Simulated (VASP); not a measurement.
# YN (Fm-3m) in VASP: notebook, part 3 of 3

VASP 6.6.1. Earlier steps stand in the parts before.

## 6. G0W0 quasiparticle levels, PBE

Contents of POSCAR:

```
YN
1.0
    0.0000000000      2.4385000000      2.4385000000
    2.4385000000      0.0000000000      2.4385000000
    2.4385000000      2.4385000000      0.0000000000
Y N
1 1
Direct
    0.0000000000      0.0000000000      0.0000000000
    0.5000000000      0.5000000000      0.5000000000
```

Contents of INCAR.step1:

```
PREC = Accurate
ENCUT = 450
EDIFF = 1E-8
ISMEAR = 0
SIGMA = 0.01
LREAL = False
LASPH = True
NELM = 60
ALGO = Normal
LWAVE = True
LCHARG = False
GGA = PE
```

Contents of INCAR.step2:

```
PREC = Accurate
ENCUT = 450
EDIFF = 1E-8
ISMEAR = 0
SIGMA = 0.01
LREAL = False
LASPH = True
NELM = 1
ALGO = Exact
LWAVE = True
LCHARG = False
GGA = PE
NBANDS = 182
LOPTICS = True
ISTART = 1
```

Contents of INCAR.step3:

```
PREC = Accurate
ENCUT = 450
EDIFF = 1E-8
ISMEAR = 0
SIGMA = 0.01
LREAL = False
LASPH = True
ALGO = EVGW0
LWAVE = False
LCHARG = False
GGA = PE
NELMGW = 1
NBANDS = 182
ENCUTGW = 75
NOMEGA = 48
PRECFOCK = Fast
ISTART = 1
NBANDSGW = 16
```

Contents of KPOINTS:

```
Automatic mesh
0
Gamma
  3 3 3
```

Potentials or basis: VASP PAW PBE potentials, release 64 (Y_sv_GW, N_GW).

On the command line:

```console
cat potpaw_PBE.64/Y_sv_GW/POTCAR potpaw_PBE.64/N_GW/POTCAR > POTCAR
cp INCAR.step1 INCAR
mpirun -np 1 vasp_std > vasp.out
cp INCAR.step2 INCAR
mpirun -np 1 vasp_std > vasp.out
cp INCAR.step3 INCAR
mpirun -np 1 vasp_std > vasp.out
```

OUTCAR:

```text
PREC = Accurate
   ENCUT = 450
   EDIFF = 1E-8
   ISMEAR = 0
   LREAL = False
   LASPH = True
   GGA = PE
   NELMGW = 1
   ENCUTGW = 75
   PRECFOCK = Fast
   ISTART = 1

 Found      4 irreducible k-points:

 Following reciprocal coordinates:
            Coordinates               Weight
  0.000000  0.000000  0.000000      1.000000
  0.333333  0.000000  0.000000      8.000000
  0.333333  0.333333  0.000000      6.000000
 -0.333333  0.333333  0.000000     12.000000
   k-points           NKPTS =      4   k-points in BZ     NKDIM =     27   number of bands    NBANDS=    182
   number of dos      NEDOS =    301   number of ions     NIONS =      2
   total plane-waves  NPLWV =  13824
   dimension x,y,z NGX =    24 NGY =   24 NGZ =   24
   dimension x,y,z NGXF=    48 NGYF=   48 NGZF=   48
   ions per type =               1   1
   NGX,Y,Z   is equivalent  to a cutoff of  11.57, 11.57, 11.57 a.u.
   NGXF,Y,Z  is equivalent  to a cutoff of  23.14, 23.14, 23.14 a.u.
 SYSTEM =  unknown system
   PREC   = accura    normal or accurate (medium, high low for compatibility)
   ISTART =      1    job   : 0-new  1-cont  2-samecut
   ICHARG =      0    charge: 1-file 2-atom 10-const
   ISPIN  =      1    spin polarized calculation?
   LNONCOLLINEAR =      F non collinear calculations
   LSORBIT =      F    spin-orbit coupling
   LASPH  =      T    aspherical Exc in radial PAW
   ENCUT  =  450.0 eV  33.07 Ry    5.75 a.u.   5.96  5.96  5.96*2*pi/ulx,y,z
   NELM   =     60;   NELMIN=  2; NELMDL=  0     # of ELM steps
   EDIFF  = 0.1E-07   stopping-criterion for ELM
   LREAL  =      F    real-space projection
   EDIFFG = 0.1E-06   stopping-criterion for IOM
   NSW    =      0    number of steps for IOM
   IBRION =     -1    ionic relax: 0-MD 1-quasi-New 2-CG
   NFREE  =      0    steps in history (QN), initial steepest desc. (CG)
   ISIF   =      0    stress and relaxation
   ISYM   =      3    0-nonsym 1-usesym 2-fastsym
   POTIM  = 0.5000    time-step for ionic-motion
   TEBEG  =    0.0;   TEEND  =   0.0 temperature during run
   PSTRESS=    0.0 pullay stress
   NELECT =      16.0000    total number of electrons
   NUPDOWN=      -1.0000    fix difference up-down
   EMIN   =  10.00;   EMAX   =-10.00  energy-range for DOS
   EFERMI =   0.00;   METHOD = LEGACY
   ISMEAR =     0;   SIGMA  =   0.01  broadening in eV -4-tet -1-fermi 0-gaus
   EFERMI_NEDOS =   21; number of points for ismear=-14 and -15
   IALGO  =     38    algorithm
   IMIX   =      4    mixing-type and parameters
     AMIX     =   0.40;   BMIX     =  1.00
     AMIX_MAG =   1.60;   BMIX_MAG =  1.00
  volume/ion in A,a.u.               =      14.50        97.85
  Fermi-wavevector in a.u.,A,eV,Ry     =   1.342710  2.537353 24.529520  1.802869
  Thomas-Fermi vector in A             =   2.470842
   LORBIT       =      0    0 simple, 1 ext, 2 COOP (PROOUT), +10 PAW based schemes
   GGA     = PE    functional components
   LHFCALC =     T    Hartree Fock is set to
   PRECFOCK=fast      Normal, Fast or Accurate (Low or Medium for compatibility)
   ENCUT4O =  -1.0   cutoff for four orbital integrals eV
   NKREDX  =     1    reduce k-point grid by
   NKREDY  =     1    reduce k-point grid by
   NKREDZ  =     1    reduce k-point grid by
   AEXX    =    1.0000 exact exchange contribution
   HFSCREEN=    0.0000 screening length (either q_TF or 0.3 A-1)
   HFSCREENC=   0.0000 screening length for correlation (either q_TF or 0.3 A-1)
   ENCUTFOCK=  -1.0 apply spherical cutoff to Coloumb kernel
   IVDW    =     0    specifies the selected vdW correction
   LEPSILON=     F    determine dielectric tensor
   LRPA    =     F    only Hartree local field effects (RPA)
   LRPAFORCE           =     F    calculate RPA forces
   ENCUTGW             =  75.0    cutoff for response function in eV
   ENCUTGWSOFT         =  60.0    soft cutoff for Coulomb kernel in GW response function in eV
   ENCUTLF             =  -1.0    cutoff for local field effects
   NELMGW              =     1    number of iterations in solving QP/BSE equation
   NELMHF              =     1    number of iterations in the inner HF iteration
   NKREDLFX            =     1    NKREDLFY  =   1   NKREDLFZ  =   1
 non-spin polarized calculation
 Gauss-broadening in eV      SIGMA  =   0.01
  energy-cutoff  :      450.00
  volume of cell :       29.00
 maximum number of plane-waves:       634
  NGX = 14; NGY = 14; NGZ = 14
   NGX = 11   NGY = 11   NGZ = 11
 maximum number of plane-waves:        51
 NGX is ok and might be reduce to    10

 QP shifts <psi_nk| G(iteration)W_0 |psi_nk>: iteration 1
 for sc-GW calculations column KS-energies equals QP-energies in previous step
 and V_xc(KS)=  KS-energies - (<T + V_ion + V_H > + <T+V_H+V_ion>^1  + <V_x>^1)

 k-point   1 :       0.0000    0.0000    0.0000
  band No.  KS-energies  QP-energies   sigma(KS)   V_xc(KS)     V^pw_x(r,r')   Z            occupation Imag(sigma)

      1     -33.1403     -34.2099     -20.9289     -19.2364     -31.8877       0.6319       2.0000       1.3256
      2     -12.7957     -13.9494     -19.8047     -18.2226     -25.4885       0.7292       2.0000       0.5507
      3     -12.7957     -13.9494     -19.8047     -18.2226     -25.4885       0.7292       2.0000       0.5507
      4     -12.7957     -13.9494     -19.8047     -18.2226     -25.4885       0.7292       2.0000       0.5507
      5      -5.0720      -5.8109     -16.9991     -15.8803     -25.0804       0.6605       2.0000       1.1302
      6       7.8537       7.8098     -16.5643     -16.5049     -20.0026       0.7383       2.0000       0.2697
[... 8 lines left out ...]
     15      18.5421      18.3754      -8.3523      -8.1455      -2.3117       0.8061       0.0000      -0.6976
     16      31.1484      32.5933     -12.2755     -14.1054      -5.5387       0.7896       0.0000      -1.2585

 k-point   2 :       0.3333    0.0000    0.0000
  band No.  KS-energies  QP-energies   sigma(KS)   V_xc(KS)     V^pw_x(r,r')   Z            occupation Imag(sigma)

      1     -33.0482     -34.1201     -20.9978     -19.3143     -31.9280       0.6367       2.0000       1.3247
      2     -13.6801     -14.7801     -18.9787     -17.4476     -25.2607       0.7184       2.0000       0.7930
      3     -12.8603     -14.0182     -19.7523     -18.1648     -25.4267       0.7294       2.0000       0.5410
      4     -12.8603     -14.0182     -19.7523     -18.1648     -25.4267       0.7294       2.0000       0.5410
      5      -3.7379      -4.4737     -18.1151     -17.0622     -25.6066       0.6988       2.0000       0.9806
      6       4.4756       4.0798     -14.0429     -13.5029     -17.6055       0.7329       2.0000       0.3830
[... 8 lines left out ...]
     15      21.7567      22.3487     -11.6078     -12.3662      -5.0945       0.7806       0.0000      -0.8474
     16      23.8627      24.3673     -10.8647     -11.4881      -4.5627       0.8095       0.0000      -0.8149

 k-point   3 :       0.3333    0.3333    0.0000
  band No.  KS-energies  QP-energies   sigma(KS)   V_xc(KS)     V^pw_x(r,r')   Z            occupation Imag(sigma)

      1     -33.0191     -34.0901     -21.0182     -19.3409     -31.9419       0.6386       2.0000       1.3333
      2     -13.5139     -14.6635     -19.1587     -17.5638     -25.2122       0.7208       2.0000       0.7151
      3     -13.0458     -14.2048     -19.6107     -18.0101     -25.3779       0.7240       2.0000       0.5910
      4     -13.0458     -14.2048     -19.6107     -18.0101     -25.3779       0.7240       2.0000       0.5910
      5      -4.3725      -5.0894     -17.6373     -16.5809     -25.4921       0.6786       2.0000       1.0572
      6       5.3481       5.0197     -15.0779     -14.6266     -18.8404       0.7279       2.0000       0.3467
[... 8 lines left out ...]
     15      22.4395      22.9868     -11.3243     -12.0201      -5.1258       0.7865       0.0000      -0.6400
     16      24.3138      24.8196     -10.9832     -11.6246      -4.5165       0.7887       0.0000      -0.8274

 k-point   4 :      -0.3333    0.3333    0.0000
  band No.  KS-energies  QP-energies   sigma(KS)   V_xc(KS)     V^pw_x(r,r')   Z            occupation Imag(sigma)

      1     -32.9879     -34.0611     -21.0415     -19.3688     -31.9563       0.6416       2.0000       1.3335
      2     -13.5386     -14.6612     -19.1281     -17.5697     -25.2671       0.7203       2.0000       0.7387
      3     -13.4134     -14.5882     -19.2944     -17.6667     -25.2020       0.7218       2.0000       0.6711
      4     -12.9876     -14.1461     -19.6538     -18.0557     -25.3788       0.7250       2.0000       0.5660
      5      -3.9481      -4.6550     -17.9771     -16.9502     -25.6596       0.6884       2.0000       1.0103
      6       5.0113       4.6655     -14.4208     -13.9479     -17.9221       0.7312       2.0000       0.3485
[... 8 lines left out ...]
     15      20.7814      21.4825     -12.2461     -13.1565      -5.7811       0.7701       0.0000      -0.7938
     16      20.8203      21.5414     -12.5234     -13.4698      -6.0424       0.7620       0.0000      -0.7504
```

Wall time 29 s (1 thread of Intel Xeon Platinum 8488C (Sapphire Rapids), shared host); peak memory 0.18 GiB.

These settings aren't checked as converged: the numbers below hold their error.

What came out:

```yaml
Band_gap_on_the_k_mesh_mean-field_level: 0.52 eV, indirect (least direct gap 1.04 eV)
Quasiparticle_gap: 0.78 eV
Least_direct_quasiparticle_gap: 1.38 eV
```

Caveat: the k mesh is coarse (spacing up to 0.74 Å⁻¹), so the values aren't converged; bands, screening cutoff and mesh are small and nothing is extrapolated, so the quasiparticle values aren't converged; an odd mesh through Γ misses points on the zone boundary, where band edges often lie.
